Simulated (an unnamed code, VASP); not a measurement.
**Zn23Sb8N24 (V_Zn hop (3.1 A)): VASP beside the unnamed code**

Wanted: the spread between two codes on one cell, functional and k mesh. The cell is taken from a series of runs on this material, whose earlier steps may have relaxed, scaled, displaced or heated it; both programs get it as it stands.

Main program and level: unnamed code; plane waves, with VASP 6.6.1 beside it; r2SCAN.

### 1. Starting point

The cell holds 55 atoms: 23 Zn, 8 Sb and 24 N. Its edges and angles: a = 9.402 Å, b = 9.402 Å, c = 11.075 Å, α = 114.5°, β = 114.5°, γ = 88.1°. It derives from Zn3SbN3 (Zn3SbN3 (Cm)). Nearest the centre at fractional (0.761, 0.650, 0.340): Zn19 at 0.59 Å, N51 at 1.47 Å, N52 at 2.36 Å, N50 at 2.53 Å, Zn15 at 2.86 Å, N38 at 2.88 Å, Zn20 at 2.92 Å, Sb30 at 2.98 Å.

As a file:

```xyz
55
Lattice="6.7597 -6.5343 0.0061 6.7597 6.5343 0.0061 -6.3964 0.0000 9.0407" Properties=species:S:1:pos:R:3 pbc="T T T"
Zn   -0.4181   -0.0587    3.9808
Zn    1.5366   -1.4717    2.1598
Zn    1.6252    1.4514    2.1357
Zn   -3.5806   -0.0218    8.4955
Zn   -1.6099   -1.3830    6.6862
Zn   -1.6061    1.5085    6.6574
Zn    2.9254    3.3318    3.9140
Zn    5.0425    1.8146    2.1879
Zn    4.9675    4.6886    2.1909
Zn   -0.2440    3.2667    8.5061
Zn    1.8066    1.8106    6.7269
Zn    1.7548    4.6918    6.6832
Zn    2.9873   -3.2751    4.0142
Zn    5.0404   -4.7500    2.1509
Zn    4.9179   -1.9177    2.1975
Zn   -0.1995   -3.2563    8.4763
Zn    1.8098   -4.7396    6.7117
Zn    1.7717   -1.8627    6.7515
Zn    7.1779   -0.1641    3.0954
Zn    8.4930    1.7367    1.9905
Zn    3.0635   -0.0526    8.6876
Zn    5.0961   -1.4411    6.7795
Zn    5.1785    1.3721    6.6606
Sb    3.2617   -0.0020    4.4427
Sb    6.3225    0.0418    0.0171
Sb    6.5638    3.1628    4.5356
Sb    3.3658    3.2280    9.0132
Sb    6.5182   -3.3793    4.6124
Sb    9.7052   -3.3213    0.0806
Sb    9.9149   -0.0050    4.4475
Sb   13.1219    0.0035    0.0150
N    -0.0285    1.6888    3.1638
N    -0.0752   -1.7906    3.1974
N     1.4639   -0.0316    0.8441
N    -3.2412    1.7184    7.6967
N    -3.2762   -1.7621    7.6584
N    -1.7592    0.0482    5.3665
N     3.3716    5.0137    3.1828
N     3.3410    1.5695    3.1425
N     4.8322    3.2550    0.8677
N     0.0979    4.9986    7.6853
N     0.1096    1.5555    7.6631
N     1.6485    3.2273    5.3780
N     3.2483   -1.5541    3.1285
N     3.3700   -4.9514    3.1318
N     4.8547   -3.2882    0.8321
N     0.0989   -1.5078    7.6910
N     0.1182   -5.0031    7.6771
N     1.6616   -3.2786    5.4077
N     6.8132    1.7471    3.0721
N     6.4146   -1.8214    3.3506
N     8.0893    0.0967    0.9977
N     3.5122    1.6382    7.7145
N     3.4502   -1.7412    7.8002
N     5.0086   -0.1043    5.3853
```

### 2. VASP: single point, r2SCAN, pair 1

With cell and atoms fixed, the geometry can't cause a difference; cores, projectors, grids and the points listed under the comparison can.

Lines of VASP's logs that name or quote its potential files are left out.

Contents of INCAR:

```
SYSTEM = Zn23Sb8N24
PREC = Accurate
ENCUT = 580
EDIFF = 1E-06
NELM = 120
ISMEAR = -1
SIGMA = 0.01
LREAL = Auto
ALGO = Normal
METAGGA = R2SCAN
LASPH = .TRUE.
NBANDS = 256
LORBIT = 11
LWAVE = .FALSE.
LCHARG = .FALSE.
ISIF = 2
ISYM = 0
GGA_COMPAT = .FALSE.
EFERMI = MIDGAP
LMIXTAU = .TRUE.
NCORE = 2
```

Contents of POSCAR:

```
Zn23Sb8N24
1.0
    6.7597142595     -6.5343393903      0.0061254106
    6.7597142595      6.5343393903      0.0061254106
   -6.3963793386      0.0000000000      9.0406543823
Zn Sb N
23 8 24
Direct
    0.1817775470      0.1727970197      0.4400765519
    0.3391554163      0.1139275374      0.2385877307
    0.1207766382      0.3428948188      0.2359208110
    0.1813035895      0.1779622477      0.9394577380
    0.3365058460      0.1248586020      0.7392607321
    0.1140245395      0.3448823411      0.7360689724
    0.1660040279      0.6758874769      0.4323660146
    0.3483134072      0.6260157082      0.2413425910
    0.1230128550      0.8405477646      0.2416872032
    0.1768602789      0.6767946133      0.9402902973
    0.3468161221      0.6238987990      0.7434090961
    0.1202312189      0.8382507226      0.7385862924
    0.6813710446      0.1801595540      0.4434345279
    0.8485455511      0.1216110273      0.2372604694
    0.6251990520      0.3317225932      0.2424205508
    0.6777242523      0.1793870910      0.9369913422
    0.8474753083      0.1221303948      0.7417373955
    0.6265984757      0.3415322509      0.7461394550
    0.7050416813      0.6799228133      0.3414472187
    0.5990138155      0.8648007986      0.2191800207
    0.6848313900      0.6767867316      0.9600229276
    0.8415395494      0.6210013984      0.7488968902
    0.6261504083      0.8361300274      0.7357490905
    0.4736055692      0.4733041772      0.4907680833
    0.4650595484      0.4714522205      0.0012567358
    0.4803948338      0.9644211868      0.5007075784
    0.4731852742      0.9671893652      0.9959927730
    0.9816335354      0.4644746248      0.5092001215
    0.9757699129      0.4674837758      0.0079350997
    0.9659050557      0.9651322698      0.4906403965
    0.9704893026      0.9710323694      0.0003462757
    0.0341353471      0.2925789063      0.3497264600
    0.2986784865      0.0246465449      0.3534472102
    0.1547764444      0.1499479422      0.0931632206
    0.0314553546      0.2944342539      0.8511268181
    0.2931832193      0.0235188550      0.8468902550
    0.1469375998      0.1543094955      0.5933910736
    0.0320423351      0.7993228801      0.3514855595
    0.2912245819      0.5314104730      0.3470372007
    0.1535050349      0.6516469475      0.0954360801
    0.0266865680      0.7916665343      0.8495289824
    0.2898498340      0.5279019987      0.8470738876
    0.1561705495      0.6500718417      0.5943209102
    0.5226498770      0.2848104544      0.3454993845
    0.7917792059      0.0340221122      0.3458533193
    0.6539916294      0.1507655941      0.0914925203
    0.5249194835      0.2941716087      0.8501604606
    0.7930743494      0.0274128587      0.8486186220
    0.6565198080      0.1547699428      0.5976042403
    0.5306165506      0.7979908115      0.3389135028
    0.7887756757      0.5100299744      0.3697350888
    0.6427476315      0.6575404841      0.1094737662
    0.5377393296      0.7884437843      0.8524162767
    0.7962267992      0.5297545699      0.8618958273
    0.6598679313      0.6439058886      0.5947970692
```

Contents of KPOINTS:

```
Points of the shifted mesh
1
Reciprocal
 0.2500000000  0.2500000000  0.2500000000 1
```

PAW data sets: Zn, Sb and N (PBE family, release 64).

The run is started by

```
mpirun -np 8 vasp_std
```

The log of the run:

```text
[banner, memory and clock lines left out]
running    8 mpi-ranks, on    1 nodes
[...]
|                                                                             |
|               ----> ADVICE to this user running VASP <----                  |
|                                                                             |
|     You enforced a specific xc type in the INCAR file but a different       |
|     [... a line on the potential file left out ...]
|     I HOPE YOU KNOW WHAT YOU ARE DOING!                                     |
|                                                                             |

 LDA part: xc-table for (None), standard interpolation
 POSCAR, INCAR and KPOINTS ok, starting setup
[...]
entering main loop
       N       E                     dE             d eps       ncg     rms          rms(c)
DAV:   1     0.505288288593E+04    0.50529E+04   -0.20251E+05   512   0.238E+03
DAV:   2     0.584336821308E+03   -0.44685E+04   -0.43069E+04   512   0.633E+02
DAV:   3    -0.573324328619E+03   -0.11577E+04   -0.10841E+04   536   0.259E+02
DAV:   4    -0.754568539206E+03   -0.18124E+03   -0.17712E+03   576   0.101E+02
[...]
DAV:  21    -0.624829953144E+03   -0.30932E-06   -0.12931E-05   536   0.159E-02    0.912E-03
DAV:  22    -0.624829959974E+03   -0.68293E-05   -0.52297E-06   424   0.130E-02    0.378E-03
DAV:  23    -0.624829959811E+03    0.16287E-06   -0.26760E-06   320   0.835E-03
   1 F= -.62482996E+03 E0= -.62482992E+03  d E =-.864111E-04
```

OUTCAR, selected parts (step 2):

```text
  Total        9.6646520      8.3744642      7.6777468      1.5301529      0.8023326      0.9763861
  in kB       19.3757520     16.7891759     15.3923925      3.0676597      1.6085212      1.9574648
  external PRESSURE =      17.1857735 kB  Pullay stress =       0.0000000 kB

 POSITION                                       TOTAL-FORCE (eV/Angst)
 -----------------------------------------------------------------------------------
     -0.41807     -0.05868      3.98075         0.043272      0.026576      0.059859
      1.53661     -1.47172      2.15976        -0.002061     -0.038315     -0.037379
      1.62525      1.45140      2.13572         0.008690      0.087723     -0.058485
     -3.58059     -0.02183      8.49551         0.038585      0.002699      0.052739
     -1.60990     -1.38297      6.68623         0.028911     -0.047091     -0.029199
     -1.60610      1.50850      6.65736         0.016083      0.051556     -0.056479
      2.92537      3.33175      3.91403        -0.008213     -0.038321      0.033710
      5.04247      1.81460      2.18786         0.010457     -0.055209     -0.028073
      4.96747      4.68862      2.19091         0.034064      0.035542     -0.047011
     -0.24399      3.26674      8.50607         0.015529      0.002360      0.047325
      1.80663      1.81055      6.72685         0.012298     -0.037385     -0.041619
      1.75479      4.69178      6.68317         0.006262      0.072988     -0.059651
      2.98733     -3.27509      4.01422         0.031421      0.011208      0.070561
      5.04037     -4.75004      2.15093         0.011546     -0.050622     -0.064920
[...]
-----------------------------------------------------------------------------------
    total drift:                               -0.018569     -0.003439     -0.045030

  FREE ENERGIE OF THE ION-ELECTRON SYSTEM (eV)
  ---------------------------------------------------
  free  energy   TOTEN  =      -624.8299598109 eV

  energy  without entropy=     -624.8298733998  energy(sigma->0) =     -624.82991661

[... 3 further parts left out ...]
[key lines of the parts left out:]
E-fermi :   3.3138
```

The run ends at a pressure of 1.72 GPa, with forces up to 0.24 eV/Å.

### 3. The unnamed code: single point, r2SCAN, pair 1

The unnamed code runs on its default PAW (the set named soft_2) files.

The same cell, functional, mesh and smearing now go to the unnamed code.

Contents of input.yaml:

```yaml
crystal:
  lattice:
    - [6.75971426, -6.53433939, 0.00612541]
    - [6.75971426, 6.53433939, 0.00612541]
    - [-6.39637934, 0.0, 9.04065438]
  atoms:
    - { symbol: Zn, position: [0.18177755, 0.17279702, 0.44007655] }
    - { symbol: Zn, position: [0.33915542, 0.11392754, 0.23858773] }
    - { symbol: Zn, position: [0.12077664, 0.34289482, 0.23592081] }
    - { symbol: Sb, position: [0.47360557, 0.47330418, 0.49076808] }
    - { symbol: "N", position: [0.03413535, 0.29257891, 0.34972646] }
    - { symbol: "N", position: [0.29867849, 0.02464654, 0.35344721] }
    - { symbol: "N", position: [0.15477644, 0.14994794, 0.09316322] }
    - { symbol: Zn, position: [0.18130359, 0.17796225, 0.93945774] }
    - { symbol: Zn, position: [0.33650585, 0.1248586, 0.73926073] }
    - { symbol: Zn, position: [0.11402454, 0.34488234, 0.73606897] }
    - { symbol: Sb, position: [0.46505955, 0.47145222, 1.00125674] }
    - { symbol: "N", position: [0.03145535, 0.29443425, 0.85112682] }
    - { symbol: "N", position: [0.29318322, 0.02351886, 0.84689025] }
    - { symbol: "N", position: [0.1469376, 0.1543095, 0.59339107] }
    - { symbol: Zn, position: [0.16600403, 0.67588748, 0.43236601] }
    - { symbol: Zn, position: [0.34831341, 0.62601571, 0.24134259] }
    - { symbol: Zn, position: [0.12301285, 0.84054776, 0.2416872] }
    - { symbol: Sb, position: [0.48039483, 0.96442119, 0.50070758] }
    - { symbol: "N", position: [0.03204234, 0.79932288, 0.35148556] }
    - { symbol: "N", position: [0.29122458, 0.53141047, 0.3470372] }
    - { symbol: "N", position: [0.15350503, 0.65164695, 0.09543608] }
    - { symbol: Zn, position: [0.17686028, 0.67679461, 0.9402903] }
    - { symbol: Zn, position: [0.34681612, 0.6238988, 0.7434091] }
    - { symbol: Zn, position: [0.12023122, 0.83825072, 0.73858629] }
    - { symbol: Sb, position: [0.47318527, 0.96718937, 0.99599277] }
    - { symbol: "N", position: [0.02668657, 0.79166653, 0.84952898] }
    - { symbol: "N", position: [0.28984983, 0.527902, 0.84707389] }
    - { symbol: "N", position: [0.15617055, 0.65007184, 0.59432091] }
    - { symbol: Zn, position: [0.68137104, 0.18015955, 0.44343453] }
    - { symbol: Zn, position: [0.84854555, 0.12161103, 0.23726047] }
    - { symbol: Zn, position: [0.62519905, 0.33172259, 0.24242055] }
    - { symbol: Sb, position: [0.98163354, 0.46447462, 0.50920012] }
    - { symbol: "N", position: [0.52264988, 0.28481045, 0.34549938] }
    - { symbol: "N", position: [0.79177921, 0.03402211, 0.34585332] }
    - { symbol: "N", position: [0.65399163, 0.15076559, 0.09149252] }
    - { symbol: Zn, position: [0.67772425, 0.17938709, 0.93699134] }
    - { symbol: Zn, position: [0.84747531, 0.12213039, 0.7417374] }
    - { symbol: Zn, position: [0.62659848, 0.34153225, 0.74613945] }
    - { symbol: Sb, position: [0.97576991, 0.46748378, 1.0079351] }
    - { symbol: "N", position: [0.52491948, 0.29417161, 0.85016046] }
    - { symbol: "N", position: [0.79307435, 0.02741286, 0.84861862] }
    - { symbol: "N", position: [0.65651981, 0.15476994, 0.59760424] }
    - { symbol: Zn, position: [0.70504168, 0.67992281, 0.34144722] }
    - { symbol: Zn, position: [0.59901382, 0.8648008, 0.21918002] }
    - { symbol: Sb, position: [0.96590506, 0.96513227, 0.4906404] }
    - { symbol: "N", position: [0.53061655, 0.79799081, 0.3389135] }
    - { symbol: "N", position: [0.78877568, 0.51002997, 0.36973509] }
    - { symbol: "N", position: [0.64274763, 0.65754048, 0.10947377] }
    - { symbol: Zn, position: [0.68483139, 0.67678673, 0.96002293] }
    - { symbol: Zn, position: [0.84153955, 0.6210014, 0.74889689] }
    - { symbol: Zn, position: [0.62615041, 0.83613003, 0.73574909] }
    - { symbol: Sb, position: [0.9704893, 0.97103237, 1.00034628] }
    - { symbol: "N", position: [0.53773933, 0.78844378, 0.85241628] }
    - { symbol: "N", position: [0.7962268, 0.52975457, 0.86189583] }
    - { symbol: "N", position: [0.65986793, 0.64390589, 0.59479707] }
basis:
  ecutwfc: 500
  xc_grid: 2
hamiltonian:
  xc: r2scan
kpoints:
  mp_grid: { grid: [1, 1, 1], shift: [0.25, 0.25, 0.25] }
scf:
  occupations: { method: fermi_dirac, width: 0.01 }
  max_iter: 150
output:
  forces: true
  eigenvalues: true
checkpoint:
  write: "../q0.top.r2scan.run"
  compress: false
  write_wavefunctions: false
  write_every: 100000
```

The run is started by

```
dft run input.yaml --threads 32 --pin off --max-ram 84787MiB --backend cuda --events-out ev --progress --plain --runs-dir out --max-vram 78GiB
```

The log of the run:

```text
Engine: dft, aarch64-unknown-linux-gnu
[...]
Pseudopotential: Zn, paw, valence charge 12, recommended cutoff 500 eV (meta_gga), Zn.paw
Pseudopotential: Sb, paw, valence charge 15, recommended cutoff 500 eV (meta_gga), Sb.paw
Pseudopotential: N, paw, valence charge 5, recommended cutoff 500 eV (meta_gga), N.paw
Functional definition: r2SCAN
[...]
Crystal: 55 atoms, lattice volume = 799.168 Å³
Basis set: ecut = 500 eV, 20277 PW (Γ), exchange–correlation on 144×144×162 points (8 copies of the dense FFT grid, shifted against one another)
Bands: 313, of which v1, the nominal top of the filled ones, is band 258 counted from 1 (257 counted from 0)
[...]
Space group: P1 (ITA 1), of the structure as read, at distance tolerance 9.3e-5 Å
[...]
preconditioner: auto → Resta (q_TF=auto, 2.536 Å⁻¹)  ε∞=4.9  [insulator: Δε(μ)=0.472 eV  Ē_g=15.117 eV  σ=0.010 eV  W_gap=1.00  n_scr=222 (ndim 8)  ℏωp=29.8 eV  f_vac=0.033  D(μ)=0.00/eV (n_scr^D=0)   [...]
SCF iter   2: F=—  HF=-137713.308933 eV  |F-HF|=—  |Δ(HF+E_count)|=   1.63e-1  Δρ=1.37e-2  dr2=2.25e0  dr2_τ=2.76e-1  ethr=8.31e-4  ⟨swp⟩=2.0  Hψ=575  notcnv=0  defer=50
[...]
automatic band count: iteration 3 solves 299 bands in place of 313: the levels show a gap, and the empty bands left out lie too high to hold charge; the band table lists the bands solved (type scf.n_e [...]
[...]
SCF iter   7: F=—  HF=-137713.037976 eV  |F-HF|=—  |Δ(HF+E_count)|=   1.47e-3  Δρ=4.48e-4  dr2=2.64e-3  dr2_τ=1.63e-4  ethr=4.68e-6  ⟨swp⟩=2.0  Hψ=303  notcnv=0  defer=36
SCF iter   8: F=—  HF=-137713.033492 eV  |F-HF|=—  |Δ(HF+E_count)|=   4.48e-3  Δρ=3.07e-4  dr2=1.56e-3  dr2_τ=5.56e-5  ethr=5.12e-7  ⟨swp⟩=2.0  Hψ=459  notcnv=0  defer=36
[...]
SCF 1 converged in 15 iterations: F = -137713.036270 eV  dr2 = 5.08e-8
[...]
SCF converged after 15 iterations
[...]
--- Band table (eV) ---
[...]
```

Elapsed: 1.9 s, on 1 × NVIDIA GB200 (shared by up to 2 runs) with 32 threads of Arm Neoverse V2, shared host; peak memory 1.4 GiB.

### 4. Differences

Known differences besides the potentials themselves: VASP keeps PBE cores, the unnamed code makes them for the functional; the data sets hold 516 valence electrons in the unnamed code (on its default PAW (the set named soft_2) files) and 436 in VASP; the cutoff is 500 eV in the unnamed code and 580 eV in VASP (PREC = Accurate, projectors in real space). Total energies have different zeros and are not compared.

Both answers:

```csv
quantity,unnamed code,VASP,difference
gap on the k mesh (eV),0.168,0.168,0.000
```

Forces on 9 of the 55 atoms, those with the largest forces and the largest differences (eV/Å; atoms numbered as in POSCAR):

```csv
atom,"unnamed code x, y, z","VASP x, y, z"
Sb24,"0.171, 0.005, -0.148","0.056, 0.012, -0.092"
Sb26,"0.185, 0.002, -0.154","0.097, 0.002, -0.082"
Sb27,"0.207, 0.007, -0.138","0.132, 0.005, -0.082"
Sb28,"0.186, 0.037, -0.167","0.107, 0.005, -0.088"
Sb30,"0.162, -0.021, -0.120","0.082, 0.007, -0.036"
Sb31,"0.182, 0.001, -0.145","0.099, 0.002, -0.075"
N46,"-0.223, 0.009, -0.066","-0.197, -0.001, -0.078"
N51,"0.042, -0.178, 0.094","0.059, -0.205, 0.104"
N55,"-0.196, 0.013, -0.117","-0.100, 0.008, -0.154"
```

The forces differ by 32 meV/Å r.m.s., which is 40.1 % of the r.m.s. force of 0.080 eV/Å (both taken over all components). A gap on the mesh is an upper bound, since the band edges may lie between its points.

(Continued in part 2 of 2.)

[Lines on the potential files, build, host, timing and source positions are cut from VASP's logs without a mark.]

[Logs are printed without paths, hosts, clocks, repeated set-up lines and the standing remarks that a program may print on its own settings, such as how far it seeks lower states.]

[Hosts, paths, dates, database ids (printed as entryN), source tags and the programs' standing remarks are cut or masked in the printed files.]

[VASP runs that did not converge can be left out without a line of their own.]
